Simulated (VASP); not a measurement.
# LaCo5 (P6/mmm) in VASP: further runs

Runs on LaCo5. Level: PBEsol. Tasks: single point.

All numbers are computed with VASP 6.6.1; they aren't measurements. Logs are shortened: lines on timing, memory, paths and dates and some standing lists are left out, and cuts for length are marked.

### Step 1. The cell of the first run

Symmetry: P6/mmm, No. 191, hexagonal system. The conventional cell has a = 4.888 Å, b = 4.888 Å, c = 3.906 Å, α = 90.00°, β = 90.00°, γ = 120.00°. Within 3.7 Å of La (site symmetry 6/mmm) lie 18 Co at 2.82 to 3.13 Å. Within 3.2 Å of Co (site symmetry -6m2) lie 9 Co at 2.41 to 2.82 Å and 3 La at 2.82 Å. Co (site symmetry mmm) has 8 Co at 2.41 to 2.44 Å and 4 La at 3.13 Å within 3.2 Å.

### Step 2. Single point, PBEsol, collinear spin, ferromagnetic start

File INCAR:

```
SYSTEM = LaCo5
PREC     = Accurate       ! precision mode
ENCUT    = 520            ! plane-wave cutoff, eV
EDIFF    = 1E-6           ! SCF threshold, eV
ISMEAR   = -1             ! smearing method
SIGMA    = 0.1            ! smearing width, eV
LREAL    = .False.        ! projectors in reciprocal space
LASPH    = .True.         ! aspherical terms in the spheres
NELM     = 150            ! most SCF steps
ALGO     = Normal         ! electronic algorithm
ISIF     = 2              ! what is computed and relaxed
LWAVE    = .False.        ! write WAVECAR
LCHARG   = .False.        ! write CHGCAR
ISPIN    = 2              ! spin polarisation
MAGMOM   = 0 2.5 2.5 2.5 2.5 2.5 ! initial moments
LORBIT   = 11             ! projections on sites
LMAXMIX  = 6              ! l up to which the mixer works
GGA      = PS             ! functional
NBANDS   = 41             ! bands
```

File KPOINTS:

```
Automatic mesh
0
Gamma
  7 7 8
  0 0 0
```

File POSCAR:

```
LaCo5
1.0
    4.8876067321      0.0000000000      0.0000000000
   -2.4438033661      4.2327915937      0.0000000000
    0.0000000000      0.0000000000      3.9060784143
La Co
1 5
Direct
    0.0000000000      0.0000000000      0.0000000000
    0.3333333333      0.6666666667      0.0000000000
    0.6666666667      0.3333333333      0.0000000000
    0.5000000000      0.0000000000      0.5000000000
    0.5000000000      0.5000000000      0.5000000000
    0.0000000000      0.5000000000      0.5000000000
```

Potentials or basis: VASP PAW PBE potentials, release 64 (La, Co).

On the command line:

```
> cat potpaw_PBE.64/La/POTCAR potpaw_PBE.64/Co/POTCAR > POTCAR
> mpirun -np 1 vasp_std > vasp.out
```

OUTCAR:

```text
SYSTEM = LaCo5
   PREC = Accurate
   ENCUT = 520
   EDIFF = 1E-6
   ISMEAR = -1
   LREAL = .False.
   LASPH = .True.
   NELM = 150
   ISIF = 2
   ISPIN = 2
   LORBIT = 11
   GGA = PS

 ion  position               nearest neighbor table
   1  0.000  0.000  0.000-   2 2.82   3 2.82   3 2.82   2 2.82   3 2.82   2 2.82   5 3.13   5 3.13
                             5 3.13   5 3.13   4 3.13   4 3.13   4 3.13   4 3.13   6 3.13   6 3.13
   2  0.333  0.667  0.000-   6 2.41   6 2.41   4 2.41   4 2.41   5 2.41   5 2.41   3 2.82   3 2.82
                             1 2.82   1 2.82   1 2.82   3 2.82
   3  0.667  0.333  0.000-   6 2.41   6 2.41   4 2.41   4 2.41   5 2.41   5 2.41   2 2.82   2 2.82
                             1 2.82   1 2.82   1 2.82   2 2.82
   4  0.500  0.000  0.500-   2 2.41   3 2.41   2 2.41   3 2.41   6 2.44   6 2.44   5 2.44   5 2.44
                             1 3.13   1 3.13   1 3.13   1 3.13
   5  0.500  0.500  0.500-   2 2.41   3 2.41   2 2.41   3 2.41   6 2.44   6 2.44   4 2.44   4 2.44
                             1 3.13   1 3.13   1 3.13   1 3.13
   6  0.000  0.500  0.500-   2 2.41   3 2.41   2 2.41   3 2.41   4 2.44   4 2.44   5 2.44   5 2.44
                             1 3.13   1 3.13   1 3.13   1 3.13

  LATTYP: Found a hexagonal cell.
 ALAT       =     4.8876067321
 C/A-ratio  =     0.7991801772

  Lattice vectors:

 A1 = (   4.8876067321,   0.0000000000,   0.0000000000)
 A2 = (  -2.4438033661,   4.2327915937,   0.0000000000)
 A3 = (   0.0000000000,   0.0000000000,   3.9060784143)

Analysis of symmetry for initial positions (statically):
=====================================================================
 Subroutine PRICEL returns:
 Original cell was already a primitive cell.

 Routine SETGRP: Setting up the symmetry group for a
 hexagonal supercell.

 Subroutine GETGRP returns: Found 24 space group operations
 (whereof 24 operations were pure point group operations)
 out of a pool of 24 trial point group operations.

The static configuration has the point symmetry D_6h.

Analysis of symmetry for dynamics (positions and initial velocities):
=====================================================================
 Subroutine PRICEL returns:
 Original cell was already a primitive cell.

 Routine SETGRP: Setting up the symmetry group for a
 hexagonal supercell.

 Subroutine GETGRP returns: Found 24 space group operations
 (whereof 24 operations were pure point group operations)
 out of a pool of 24 trial point group operations.

The dynamic configuration has the point symmetry D_6h.

Analysis of structural, dynamic, and magnetic symmetry:
=====================================================================
 Subroutine PRICEL returns:
 Original cell was already a primitive cell.

 Routine SETGRP: Setting up the symmetry group for a
 hexagonal supercell.

 Subroutine GETGRP returns: Found 24 space group operations
[... 158 lines left out ...]
  energy without entropy =      -43.80690683  energy(sigma->0) =      -43.95803864

 E-fermi :  10.3370     XC(G=0): -12.7541

 val. band max:       10.3347556862   @ k =   0.2857   0.2857   0.0000
 cond. band min:      10.3404223909   @ k =   0.4286   0.1429   0.1250
 fundamental gap:      0.0056667047
 Fermi energy:        10.3369948367

 spin component 1

 k-point     1 :       0.0000    0.0000    0.0000
  band No.  band energies     occupation
      1     -20.9312      1.00000
      2      -5.0420      1.00000
      3      -5.0420      1.00000
      4      -4.5294      1.00000
      5       2.6801      1.00000
      6       5.4550      1.00000
[... 1021 lines left out ...]
     39      14.0631      0.00000
     40      14.1554      0.00000

 [... further k-points ...]

 spin component 2

 k-point     1 :       0.0000    0.0000    0.0000
  band No.  band energies     occupation
      1     -21.0499      1.00000
      2      -5.1503      1.00000
      3      -5.1503      1.00000
      4      -4.6462      1.00000
      5       2.7878      1.00000
      6       6.3918      1.00000
[... 1021 lines left out ...]
     39      14.0430      0.00000
     40      14.1022      0.00000

 [... further k-points ...]

 [bands above 40 left out]

------------------------ aborting loop because EDIFF is reached ----------------------------------------

  FORCE on cell =-STRESS in cart. coord.  units (eV):
  Direction    XX          YY          ZZ          XY          YZ          ZX
  --------------------------------------------------------------------------------------
  -------------------------------------------------------------------------------------
  Total        1.7112629      1.7112629      1.6774406     -0.0000000      0.0000000      0.0000000
  in kB       33.9283870     33.9283870     33.2578091     -0.0000000      0.0000000      0.0000000
  external PRESSURE =      33.7048610 kB  Pullay stress =       0.0000000 kB

 VOLUME and BASIS-vectors are now :
 -----------------------------------------------------------------------------
  energy-cutoff  :      520.00
  volume of cell :       80.81
      direct lattice vectors                 reciprocal lattice vectors
     4.887606732  0.000000000  0.000000000     0.204599113  0.118125353  0.000000000
    -2.443803366  4.232791594  0.000000000     0.000000000  0.236250705  0.000000000
     0.000000000  0.000000000  3.906078414     0.000000000  0.000000000  0.256011246

 POSITION                                       TOTAL-FORCE (eV/Angst)
 -----------------------------------------------------------------------------------
      0.00000      0.00000      0.00000        -0.000000     -0.000000      0.000000
     -0.00000      2.82186      0.00000        -0.000000      0.000000      0.000000
      2.44380      1.41093      0.00000         0.000000      0.000000      0.000000
      2.44380      0.00000      1.95304        -0.000000     -0.000000      0.000000
      1.22190      2.11640      1.95304        -0.000000     -0.000000      0.000000
     -1.22190      2.11640      1.95304         0.000000     -0.000000      0.000000
 -----------------------------------------------------------------------------------
    total drift:                                0.000000      0.000000      0.000000

  FREE ENERGIE OF THE ION-ELECTRON SYSTEM (eV)
  ---------------------------------------------------
  free  energy   TOTEN  =       -44.1091704543 eV

  energy  without entropy=      -43.8069068263  energy(sigma->0) =      -43.95803864

 total charge

# of ion       s       p       d       f       tot
--------------------------------------------------
    1        2.083   5.588   0.944   0.216   8.830
    2        0.530   0.477   7.323   0.000   8.330
    3        0.530   0.477   7.323   0.000   8.330
    4        0.535   0.495   7.286   0.000   8.315
    5        0.535   0.495   7.286   0.000   8.315
    6        0.535   0.495   7.286   0.000   8.315
--------------------------------------------------
tot          4.747   8.026  37.447   0.216  50.435

 magnetization (x)

# of ion       s       p       d       f       tot
--------------------------------------------------
    1       -0.016  -0.011  -0.146  -0.026  -0.200
    2        0.005  -0.032   1.428   0.000   1.401
    3        0.005  -0.032   1.428   0.000   1.401
    4       -0.006  -0.032   1.417   0.000   1.378
    5       -0.006  -0.032   1.417   0.000   1.378
    6       -0.006  -0.032   1.417   0.000   1.378
--------------------------------------------------
tot         -0.026  -0.171   6.959  -0.026   6.736
```

OSZICAR:

```text
N       E                     dE             d eps       ncg     rms          rms(c)
DAV:   1     0.433374245580E+03    0.43337E+03   -0.22032E+04  6864   0.211E+03
DAV:   2     0.141990034669E+02   -0.41918E+03   -0.38573E+03  7080   0.361E+02
[... 11 lines left out ...]
DAV:  14    -0.441094700026E+02   -0.77330E-04   -0.96849E-03  9223   0.764E-01    0.418E-01
DAV:  15    -0.441092275975E+02    0.24241E-03   -0.14918E-03 11402   0.335E-01    0.267E-01
DAV:  16    -0.441091516401E+02    0.75957E-04   -0.48139E-04 12195   0.241E-01    0.112E-01
DAV:  17    -0.441091634498E+02   -0.11810E-04   -0.49199E-04 12264   0.237E-01    0.619E-02
DAV:  18    -0.441091656489E+02   -0.21991E-05   -0.87310E-05 11423   0.129E-01    0.169E-02
DAV:  19    -0.441091707582E+02   -0.51093E-05   -0.34755E-05 11336   0.427E-02    0.943E-03
DAV:  20    -0.441091704543E+02    0.30387E-06   -0.70461E-06  8419   0.157E-02
   1 F= -.44109170E+02 E0= -.43958039E+02  d E =-.302264E+00  mag=     6.5247
```

Run time: 3.2 min. Hardware: 1 thread of Intel Xeon 6975P-C (Granite Rapids), shared host; peak memory 0.36 GiB.

What came out:

* Free energy: -44.1092 eV
* Pressure: 3.4 GPa
* Net moment: 6.52 μB per cell
* Site moments: La -0.20; Co +1.40, +1.38 (each value once) μB
* Valence electrons inside the program's atomic spheres: La 8.83; Co 8.33, 8.31 (each value once)

Caveat: the cell stands under pressure; the PAW data sets were made with another functional, which shifts forces and pressure a little; spin-orbit coupling is left out, which moves the levels of the heavy elements.

### Step 3. Single point, PBEsol, collinear spin, ferromagnetic start

This run uses another cell than the first one, of 13.64 Å³/atom.

File INCAR:

```
PREC     = Accurate       # precision mode
ENCUT    = 520            # plane-wave cutoff, eV
EDIFF    = 1E-7           # SCF threshold, eV
ISMEAR   = -1             # smearing method
SIGMA    = 0.1            # smearing width, eV
LREAL    = False          # projectors in reciprocal space
LASPH    = True           # aspherical terms in the spheres
NELM     = 150            # most SCF steps
ALGO     = Normal         # electronic algorithm
ISIF     = 2              # what is computed and relaxed
LWAVE    = False          # write WAVECAR
LCHARG   = False          # write CHGCAR
ISPIN    = 2              # spin polarisation
MAGMOM   = 0 2.5 2.5 2.5 2.5 2.5 # initial moments
LORBIT   = 11             # projections on sites
LMAXMIX  = 6              # l up to which the mixer works
GGA      = PS             # functional
NBANDS   = 41             # bands
```

File KPOINTS:

```
regular mesh
0
Gamma
  7 7 8
```

POSCAR: that of step 2 with these lines changed.

```diff
@@ -2,5 +2,5 @@
 1.0
-    4.8876067321      0.0000000000      0.0000000000
-   -2.4438033661      4.2327915937      0.0000000000
-    0.0000000000      0.0000000000      3.9060784143
+    4.9129166820      0.0000000000      0.0000000000
+   -2.4564583410      4.2547106533      0.0000000000
+    0.0000000000      0.0000000000      3.9144708622
 La Co
```

Potentials or basis: VASP PAW PBE potentials, release 64 (La, Co).

On the command line:

```
> cat potpaw_PBE.64/La/POTCAR potpaw_PBE.64/Co/POTCAR > POTCAR
> mpirun -np 1 vasp_std > vasp.out
```

It took 5.2 min on 1 thread of Intel Xeon 6975P-C (Granite Rapids), shared host; peak memory 0.4 GiB.

The run converged. Its results:

- Free energy: -44.1246 eV
- Pressure: 1.4 GPa
- Net moment: 6.59 μB per cell
- Site moments: La -0.20; Co +1.42, +1.39 (each value once) μB
- Valence electrons inside the program's atomic spheres: La 8.81; Co 8.31, 8.29 (each value once)

Levels at points of the mesh, in eV from the Fermi level:
Spin up:
```tsv
k point	band 28	band 29	band 30	band 31	band 32	band 33	band 34	band 35
(0.00, 0.00, 0.00)	-0.26	-0.26	-0.26	0.52	1.26	1.26	1.62	2.18
(0.00, 0.00, 0.50)	-0.93	-0.30	-0.30	-0.26	-0.21	-0.21	0.79	0.79
```
Spin down:
```csv
k point,band 21,band 22,band 23,band 24,band 25,band 26,band 27,band 28,band 29,band 30
"(0.00, 0.00, 0.00)",-0.40,-0.33,-0.07,-0.07,0.15,0.22,0.22,1.23,1.28,1.28
"(0.00, 0.00, 0.50)",-0.45,-0.45,0.02,0.11,0.11,0.16,0.16,0.44,0.57,0.57
```

Caveat: the PAW data sets were made with another functional, which shifts forces and pressure a little; spin-orbit coupling is left out, which moves the levels of the heavy elements.
